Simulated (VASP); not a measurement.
**Moments of Cr2CdS4 at several levels of theory**

Aim: the magnetic moments of Cr2CdS4 at several levels of theory. The starting structure is a measured crystal structure from the Crystallography Open Database. The reference starts from ferromagnetic moments.

Method: Kohn-Sham DFT with plane waves and PAW; PBEsol, LDA, PBE and r2SCAN, in VASP 6.6.1.

**1. Set-up**

Symmetry: Fd-3m, No. 227, cubic system. Conventional cell: a = 10.217 Å, b = 10.217 Å, c = 10.217 Å, α = 90.00°, β = 90.00°, γ = 90.00°. Nearest to Cd lie 4 S at 2.47 Å. Nearest to Cr lie 6 S at 2.42 Å. Nearest to S lie 3 Cr at 2.42 Å and 1 Cd at 2.47 Å. Farther neighbours and most contacts between anions are not listed.

**2. Run with PBEsol**

PBEsol restores the gradient expansion of exchange and is tuned for the cells of solids.

Contents of INCAR:

```
SYSTEM = Cr2CdS4
PREC = Accurate
ENCUT = 400
EDIFF = 1E-06
NELM = 150
ISMEAR = 0
SIGMA = 0.03
LREAL = .FALSE.
ALGO = Normal
GGA = PS
NBANDS = 81
ISPIN = 2
MAGMOM = 0 0 3 3 3 3 0 0 0 0 0 0 0 0
LMAXMIX = 4
LORBIT = 11
LWAVE = .FALSE.
LCHARG = .FALSE.
KPAR = 8
```

Contents of POSCAR:

```
Cr2CdS4
1.0
    0.0000000000      5.1087000000      5.1087000000
    5.1087000000      0.0000000000      5.1087000000
    5.1087000000      5.1087000000      0.0000000000
Cd Cr S
2 4 8
Direct
    0.7500000000      0.7500000000      0.7500000000
    0.5000000000      0.5000000000      0.5000000000
    0.1250000000      0.6250000000      0.1250000000
    0.1250000000      0.1250000000      0.6250000000
    0.6250000000      0.1250000000      0.1250000000
    0.1250000000      0.1250000000      0.1250000000
    0.3607000000      0.3607000000      0.9179000000
    0.8893000000      0.3321000000      0.8893000000
    0.3607000000      0.3607000000      0.3607000000
    0.3321000000      0.8893000000      0.8893000000
    0.3607000000      0.9179000000      0.3607000000
    0.8893000000      0.8893000000      0.3321000000
    0.9179000000      0.3607000000      0.3607000000
    0.8893000000      0.8893000000      0.8893000000
```

Contents of KPOINTS:

```
Automatic mesh
0
Gamma
4 4 4
0 0 0
```

The projector-augmented-wave data sets are Cd, Cr_pv and S (PBE family, release 64).

Command:

```bash
$ mpirun -np 8 vasp_std
```

The log of the run:

```text
[banner, memory and clock lines left out]
running    8 mpi-ranks, on    1 nodes
 distrk:  each k-point on    1 cores,    8 groups
 distr:  one band on    1 cores,    1 groups

 POSCAR found type information on POSCAR CdCrS
 POSCAR found :  3 types and      14 ions
|                                                                             |
|           W    W    AA    RRRRR   N    N  II  N    N   GGGG   !!!           |
|           W    W   A  A   R    R  NN   N  II  NN   N  G    G  !!!           |
|           W    W  A    A  R    R  N N  N  II  N N  N  G       !!!           |
|           W WW W  AAAAAA  RRRRR   N  N N  II  N  N N  G  GGG   !            |
|           WW  WW  A    A  R   R   N   NN  II  N   NN  G    G                |
|           W    W  A    A  R    R  N    N  II  N    N   GGGG   !!!           |
|                                                                             |
|     For optimal performance we recommend to set                             |
|       NCORE = 2 up to number-of-cores-per-socket                            |
|     NCORE specifies how many cores store one orbital (NPAR=cpu/NCORE).      |
|     This setting can greatly improve the performance of VASP for DFT.       |
|     The default, NCORE=1 might be grossly inefficient on modern             |
|     multi-core architectures or massively parallel machines. Do your        |
|     Unfortunately you need to use the default for GW and RPA                |
|     calculations (for HF NCORE is supported but not extensively tested      |
|     yet).                                                                   |
|                                                                             |

|                                                                             |
|               ----> ADVICE to this user running VASP <----                  |
|                                                                             |
|     You enforced a specific xc type in the INCAR file but a different       |
|     [... a line on the potential file left out ...]
|     I HOPE YOU KNOW WHAT YOU ARE DOING!                                     |
|                                                                             |

 LDA part: xc-table for (Slater+PW92), standard interpolation
 POSCAR, INCAR and KPOINTS ok, starting setup
 FFT: planning ... GRIDC
 FFT: planning ... GRID_SOFT
 FFT: planning ... GRID
 WAVECAR not read
 entering main loop
       N       E                     dE             d eps       ncg     rms          rms(c)
DAV:   1     0.106919967575E+04    0.10692E+04   -0.53122E+04  2896   0.120E+03
DAV:   2     0.945553183695E+01   -0.10597E+04   -0.10021E+04  2736   0.362E+02
DAV:   3    -0.935228576000E+02   -0.10298E+03   -0.10059E+03  3184   0.114E+02
DAV:   4    -0.967135998751E+02   -0.31907E+01   -0.31767E+01  3048   0.194E+01
DAV:   5    -0.967970144065E+02   -0.83415E-01   -0.83392E-01  3358   0.318E+00    0.316E+01
DAV:   6    -0.934202680921E+02    0.33767E+01   -0.74730E+01  3167   0.482E+01    0.301E+01
DAV:   7    -0.881062252125E+02    0.53140E+01   -0.30917E+01  3070   0.422E+01    0.162E+01
DAV:   8    -0.880080973292E+02    0.98128E-01   -0.40552E+00  2903   0.735E+00    0.690E+00
DAV:   9    -0.878886785028E+02    0.11942E+00   -0.74743E-01  3308   0.455E+00    0.205E+00
DAV:  10    -0.878818745355E+02    0.68040E-02   -0.13655E-01  2895   0.197E+00    0.845E-01
DAV:  11    -0.878815740359E+02    0.30050E-03   -0.12026E-02  3364   0.401E-01    0.436E-01
DAV:  12    -0.878820088934E+02   -0.43486E-03   -0.13446E-03  3139   0.141E-01    0.227E-01
DAV:  13    -0.878820988716E+02   -0.89978E-04   -0.11196E-04  3213   0.390E-02    0.119E-01
DAV:  14    -0.878821543900E+02   -0.55518E-04   -0.70796E-05  2855   0.296E-02    0.380E-02
DAV:  15    -0.878821607605E+02   -0.63705E-05   -0.18273E-05  3055   0.157E-02    0.143E-02
DAV:  16    -0.878821623545E+02   -0.15940E-05   -0.29684E-06  2418   0.555E-03    0.686E-03
DAV:  17    -0.878821635956E+02   -0.12411E-05   -0.98151E-07  1928   0.388E-03    0.348E-03
DAV:  18    -0.878821636622E+02   -0.66611E-07   -0.30169E-07  1696   0.171E-03
   1 F= -.87882164E+02 E0= -.87882164E+02  d E =-.172071E-14  mag=    12.0000
```

The job ended after 3.3 min (8 MPI ranks of AMD EPYC 7R43, shared host; peak memory 3.8 GiB; 26 min of CPU time).

The logs omit lines about the potential files and the build; timing stands in the text.

From OUTCAR (step 2):

```text
ion  position               nearest neighbor table
   1  0.750  0.750  0.750-  14 2.47  10 2.47  12 2.47   8 2.47
   2  0.500  0.500  0.500-   9 2.47   7 2.47  11 2.47  13 2.47
   3  0.125  0.625  0.125-   7 2.42  10 2.42  12 2.42  13 2.42   9 2.42  14 2.42
   4  0.125  0.125  0.625-   8 2.42  10 2.42  11 2.42  13 2.42   9 2.42  14 2.42
   5  0.625  0.125  0.125-   7 2.42   8 2.42  11 2.42  12 2.42   9 2.42  14 2.42
   6  0.125  0.125  0.125-   7 2.42   8 2.42  10 2.42  11 2.42  12 2.42  13 2.42
   7  0.361  0.361  0.918-   3 2.42   5 2.42   6 2.42   2 2.47
   8  0.889  0.332  0.889-   4 2.42   5 2.42   6 2.42   1 2.47
   9  0.361  0.361  0.361-   3 2.42   4 2.42   5 2.42   2 2.47
  10  0.332  0.889  0.889-   3 2.42   4 2.42   6 2.42   1 2.47
  11  0.361  0.918  0.361-   4 2.42   5 2.42   6 2.42   2 2.47
  12  0.889  0.889  0.332-   3 2.42   5 2.42   6 2.42   1 2.47
  13  0.918  0.361  0.361-   3 2.42   4 2.42   6 2.42   2 2.47
  14  0.889  0.889  0.889-   3 2.42   4 2.42   5 2.42   1 2.47

  LATTYP: Found a face centered cubic cell.
 ALAT       =    10.2174000000

 Subroutine GETGRP returns: Found 48 space group operations
 (whereof 24 operations were pure point group operations)

The static configuration has the point symmetry T_d .
 The point group associated with its full space group is O_h .

 Found      8 irreducible k-points:

   k-points           NKPTS =      8   k-points in BZ     NKDIM =      8   number of bands    NBANDS=     81

   dimension x,y,z NGX =    48 NGY =   48 NGZ =   48
   dimension x,y,z NGXF=    96 NGYF=   96 NGZF=   96

   ENCUT  =  400.0 eV  29.40 Ry    5.42 a.u.  11.78 11.78 11.78*2*pi/ulx,y,z

   NELECT =     120.0000    total number of electrons

 k-points in reciprocal lattice and weights: Automatic mesh
   0.00000000  0.00000000  0.00000000       0.016
   0.25000000  0.00000000  0.00000000       0.125
   0.50000000  0.00000000  0.00000000       0.062
   0.25000000  0.25000000  0.00000000       0.094
   0.50000000  0.25000000  0.00000000       0.375
  -0.25000000  0.25000000  0.00000000       0.188
   0.50000000  0.50000000  0.00000000       0.047
  -0.25000000  0.50000000  0.25000000       0.094

 average (electrostatic) potential at core
       1 -36.6258       2 -36.6258       3 -71.3793       4 -71.3793       5 -71.3793
       6 -71.3793       7 -86.6323       8 -86.6323       9 -86.6323      10 -86.6323
      11 -86.6323      12 -86.6323      13 -86.6323      14 -86.6323

 E-fermi :   4.7625

 spin component 1
 k-point     1 :       0.0000    0.0000    0.0000
  band No.  band energies     occupation
    ...
     62       3.9425      1.00000
     63       3.9425      1.00000
     64       4.2543      1.00000
     65       4.2543      1.00000
     66       4.2543      1.00000
     67       6.7780      0.00000
     68       6.7780      0.00000
     69       6.7780      0.00000
     70       6.8813      0.00000
     71       6.8813      0.00000
    ...

 k-point     2 :       0.2500    0.0000    0.0000
  band No.  band energies     occupation
    ...
     62       3.9380      1.00000
     63       3.9462      1.00000
     64       4.1983      1.00000
     65       4.3615      1.00000
     66       4.3615      1.00000
     67       6.1625      0.00000
     68       6.4598      0.00000
     69       6.4598      0.00000
     70       6.5632      0.00000
     71       6.5632      0.00000
    ...

 k-point     3 :       0.5000    0.0000    0.0000
  band No.  band energies     occupation
    ...
     62       4.1716      1.00000
     63       4.1716      1.00000
     64       4.2023      1.00000
     65       4.2597      1.00000
     66       4.2597      1.00000
     67       5.9013      0.00000
     68       6.1924      0.00000
     69       6.1924      0.00000
     70       6.2654      0.00000
     71       6.2654      0.00000
    ...

 k-point     4 :       0.2500    0.2500    0.0000
  band No.  band energies     occupation
    ...
     62       4.0183      1.00000
     63       4.0329      1.00000
     64       4.0329      1.00000
     65       4.5155      1.00000
     66       4.5155      1.00000
     67       5.8540      0.00000
     68       6.2286      0.00000
     69       6.2286      0.00000
     70       6.2636      0.00000
     71       6.7231      0.00000
    ...

 k-point     5 :       0.5000    0.2500    0.0000
  band No.  band energies     occupation
    ...
     62       4.1251      1.00000
     63       4.1608      1.00000
     64       4.2322      1.00000
     65       4.4790      1.00000
     66       4.5387      1.00000
     67       5.7269      0.00000
     68       5.8276      0.00000
     69       5.9439      0.00000
     70       6.1638      0.00000
     71       6.3392      0.00000
    ...

 k-point     6 :      -0.2500    0.2500    0.0000
  band No.  band energies     occupation
    ...
     62       4.0242      1.00000
     63       4.0579      1.00000
     64       4.2038      1.00000
     65       4.2483      1.00000
     66       4.5971      1.00000
     67       5.9838      0.00000
     68       6.1324      0.00000
     69       6.2066      0.00000
     70       6.2411      0.00000
     71       6.2932      0.00000
    ...

  Total       -4.0350016     -4.0350016     -4.0350016      0.0000000      0.0000000      0.0000000
  in kB      -24.2433762    -24.2433762    -24.2433762      0.0000000      0.0000000      0.0000000
  external PRESSURE =     -24.2433762 kB  Pullay stress =       0.0000000 kB

  energy-cutoff  :      400.00
  volume of cell :      266.66
      direct lattice vectors                 reciprocal lattice vectors
     0.000000000  5.108700000  5.108700000    -0.097872257  0.097872257  0.097872257
     5.108700000  0.000000000  5.108700000     0.097872257 -0.097872257  0.097872257
     5.108700000  5.108700000  0.000000000     0.097872257  0.097872257 -0.097872257

 POSITION                                       TOTAL-FORCE (eV/Angst)
 -----------------------------------------------------------------------------------
      7.66305      7.66305      7.66305        -0.000000     -0.000000     -0.000000
      5.10870      5.10870      5.10870        -0.000000     -0.000000     -0.000000
      3.83152      1.27717      3.83152        -0.000000     -0.000000     -0.000000
      3.83152      3.83152      1.27717        -0.000000     -0.000000     -0.000000
      1.27717      3.83152      3.83152        -0.000000     -0.000000     -0.000000
      1.27717      1.27717      1.27717        -0.000000     -0.000000     -0.000000
      6.53198      6.53198      3.68542         0.335237      0.335237     -0.335237
      6.23977      9.08633      6.23977        -0.335237      0.335237     -0.335237
      3.68542      3.68542      3.68542        -0.335237     -0.335237     -0.335237
      9.08633      6.23977      6.23977         0.335237     -0.335237     -0.335237
      6.53198      3.68542      6.53198         0.335237     -0.335237      0.335237
      6.23977      6.23977      9.08633        -0.335237     -0.335237      0.335237
      3.68542      6.53198      6.53198        -0.335237      0.335237      0.335237
      9.08633      9.08633      9.08633         0.335237      0.335237      0.335237
 -----------------------------------------------------------------------------------
    total drift:                                0.000000      0.000000      0.000000

  FREE ENERGIE OF THE ION-ELECTRON SYSTEM (eV)
  ---------------------------------------------------
  free  energy   TOTEN  =       -87.8821636622 eV

  energy  without entropy=      -87.8821636622  energy(sigma->0) =      -87.88216366

 total charge
# of ion       s       p       d       tot
------------------------------------------
    1        0.453   0.372   9.545  10.369
    2        0.453   0.372   9.545  10.369
    3        0.280   6.281   4.062  10.623
    4        0.280   6.281   4.062  10.623
    5        0.280   6.281   4.062  10.623
    6        0.280   6.281   4.062  10.623
    7        1.321   2.389   0.000   3.710
    8        1.321   2.389   0.000   3.710
    9        1.321   2.389   0.000   3.710
   10        1.321   2.389   0.000   3.710
   11        1.321   2.389   0.000   3.710
   12        1.321   2.389   0.000   3.710
   13        1.321   2.389   0.000   3.710
   14        1.321   2.389   0.000   3.710
--------------------------------------------------
tot         12.589  44.979  35.336  92.905

 magnetization (x)
# of ion       s       p       d       tot
------------------------------------------
    1        0.015   0.015  -0.003   0.027
    2        0.015   0.015  -0.003   0.027
    3        0.038   0.040   2.845   2.922
    4        0.038   0.040   2.845   2.922
    5        0.038   0.040   2.845   2.922
    6        0.038   0.040   2.845   2.922
    7       -0.005  -0.072   0.000  -0.077
    8       -0.005  -0.072   0.000  -0.077
    9       -0.005  -0.072   0.000  -0.077
   10       -0.005  -0.072   0.000  -0.077
   11       -0.005  -0.072   0.000  -0.077
   12       -0.005  -0.072   0.000  -0.077
   13       -0.005  -0.072   0.000  -0.077
   14       -0.005  -0.072   0.000  -0.077
--------------------------------------------------
tot          0.137  -0.383  11.373  11.127

[... 6 further parts left out ...]
```

The PAW data sets were made with PBE, which is usual practice but a small mismatch for other functionals. At this level the cell is under a tension of 2.4 GPa, so at these settings it is away from equilibrium.

PBEsol: the moments inside the Cr spheres have a mean size of 2.92 μB, and the cell carries 12.00 μB, with a gap of 0.32 eV on the mesh.

**3. Run with LDA**

LDA, the lowest rung, knows the local density alone.

INCAR: that of step 2 with these lines changed.

```diff
@@ -9,3 +9,3 @@
 ALGO = Normal
-GGA = PS
+GGA = CA
 NBANDS = 81
```

POSCAR is that of step 2.

KPOINTS is that of step 2.

PAW data sets: Cd, Cr_pv and S (LDA family, release 64).

Command:

```bash
$ mpirun -np 8 vasp_std
```

The log of the run:

```text
[banner, memory and clock lines left out]
running    8 mpi-ranks, on    1 nodes
[...]
[... a notice as in an earlier step ...]

 LDA part: xc-table for (Slater(with rela. corr.)+CA(PZ))
 , standard interpolation
 POSCAR, INCAR and KPOINTS ok, starting setup
[...]
entering main loop
       N       E                     dE             d eps       ncg     rms          rms(c)
DAV:   1     0.107028060909E+04    0.10703E+04   -0.53079E+04  2896   0.120E+03
DAV:   2     0.610992846875E+01   -0.10642E+04   -0.10073E+04  2736   0.364E+02
DAV:   3    -0.970195846526E+02   -0.10313E+03   -0.10057E+03  3192   0.115E+02
DAV:   4    -0.100227656875E+03   -0.32081E+01   -0.31934E+01  3048   0.195E+01
[...]
DAV:  14    -0.911809733935E+02    0.94410E-05   -0.46578E-05  3036   0.240E-02    0.398E-02
DAV:  15    -0.911809665572E+02    0.68363E-05   -0.19572E-05  3455   0.209E-02    0.116E-02
DAV:  16    -0.911809668023E+02   -0.24515E-06   -0.28941E-06  2315   0.604E-03
   1 F= -.91180967E+02 E0= -.91180754E+02  d E =-.426045E-03  mag=    11.9884
```

Wall time 2.6 min (8 MPI ranks); peak memory 2.8 GiB; 21 min of CPU time.

Parts of OUTCAR (step 3):

```text
  Total       -9.3100616     -9.3100616     -9.3100616      0.0000000      0.0000000     -0.0000000
  in kB      -55.9373567    -55.9373567    -55.9373567      0.0000000      0.0000000     -0.0000000
  external PRESSURE =     -55.9373567 kB  Pullay stress =       0.0000000 kB

 POSITION                                       TOTAL-FORCE (eV/Angst)
 -----------------------------------------------------------------------------------
      7.66305      7.66305      7.66305        -0.000000     -0.000000     -0.000000
      5.10870      5.10870      5.10870        -0.000000     -0.000000     -0.000000
      3.83152      1.27717      3.83152        -0.000000     -0.000000     -0.000000
      3.83152      3.83152      1.27717        -0.000000     -0.000000     -0.000000
      1.27717      3.83152      3.83152        -0.000000     -0.000000     -0.000000
      1.27717      1.27717      1.27717        -0.000000     -0.000000     -0.000000
      6.53198      6.53198      3.68542         0.389147      0.389147     -0.389147
      6.23977      9.08633      6.23977        -0.389147      0.389147     -0.389147
      3.68542      3.68542      3.68542        -0.389147     -0.389147     -0.389147
      9.08633      6.23977      6.23977         0.389147     -0.389147     -0.389147
      6.53198      3.68542      6.53198         0.389147     -0.389147      0.389147
      6.23977      6.23977      9.08633        -0.389147     -0.389147      0.389147
      3.68542      6.53198      6.53198        -0.389147      0.389147      0.389147
      9.08633      9.08633      9.08633         0.389147      0.389147      0.389147
 -----------------------------------------------------------------------------------
    total drift:                                0.000000      0.000000      0.000000

  FREE ENERGIE OF THE ION-ELECTRON SYSTEM (eV)
  ---------------------------------------------------
  free  energy   TOTEN  =       -91.1809668023 eV

  energy  without entropy=      -91.1805407576  energy(sigma->0) =      -91.18075378

 magnetization (x)
# of ion       s       p       d       tot
------------------------------------------
    1        0.014   0.016  -0.001   0.029
    2        0.014   0.016  -0.001   0.029
    3        0.038   0.033   2.788   2.858
    4        0.038   0.033   2.788   2.858
    5        0.038   0.033   2.788   2.858
    6        0.038   0.033   2.788   2.858
    7       -0.004  -0.050   0.000  -0.054
    8       -0.004  -0.050   0.000  -0.054
    9       -0.004  -0.050   0.000  -0.054
   10       -0.004  -0.050   0.000  -0.054
   11       -0.004  -0.050   0.000  -0.054
   12       -0.004  -0.050   0.000  -0.054
   13       -0.004  -0.050   0.000  -0.054
   14       -0.004  -0.050   0.000  -0.054
--------------------------------------------------
tot          0.150  -0.239  11.150  11.061

[... 2 parts as in an earlier step ...]

[... 1 further part left out ...]
[key lines of the parts left out:]
E-fermi :   4.6246
```

LDA: the moments inside the Cr spheres have a mean size of 2.86 μB, and the cell carries 11.99 μB, with a gap of 0.05 eV on the mesh.

[end of part 1 of 2]

[Lines on the potential files, build, host, timing and source positions are cut from VASP's logs without a mark.]

[Logs are printed without paths, hosts, clocks, repeated set-up lines and the standing remarks that a program may print on its own settings, such as how far it seeks lower states.]

[Hosts, paths, dates, database ids (printed as entryN), source tags and the programs' standing remarks are cut or masked in the printed files.]
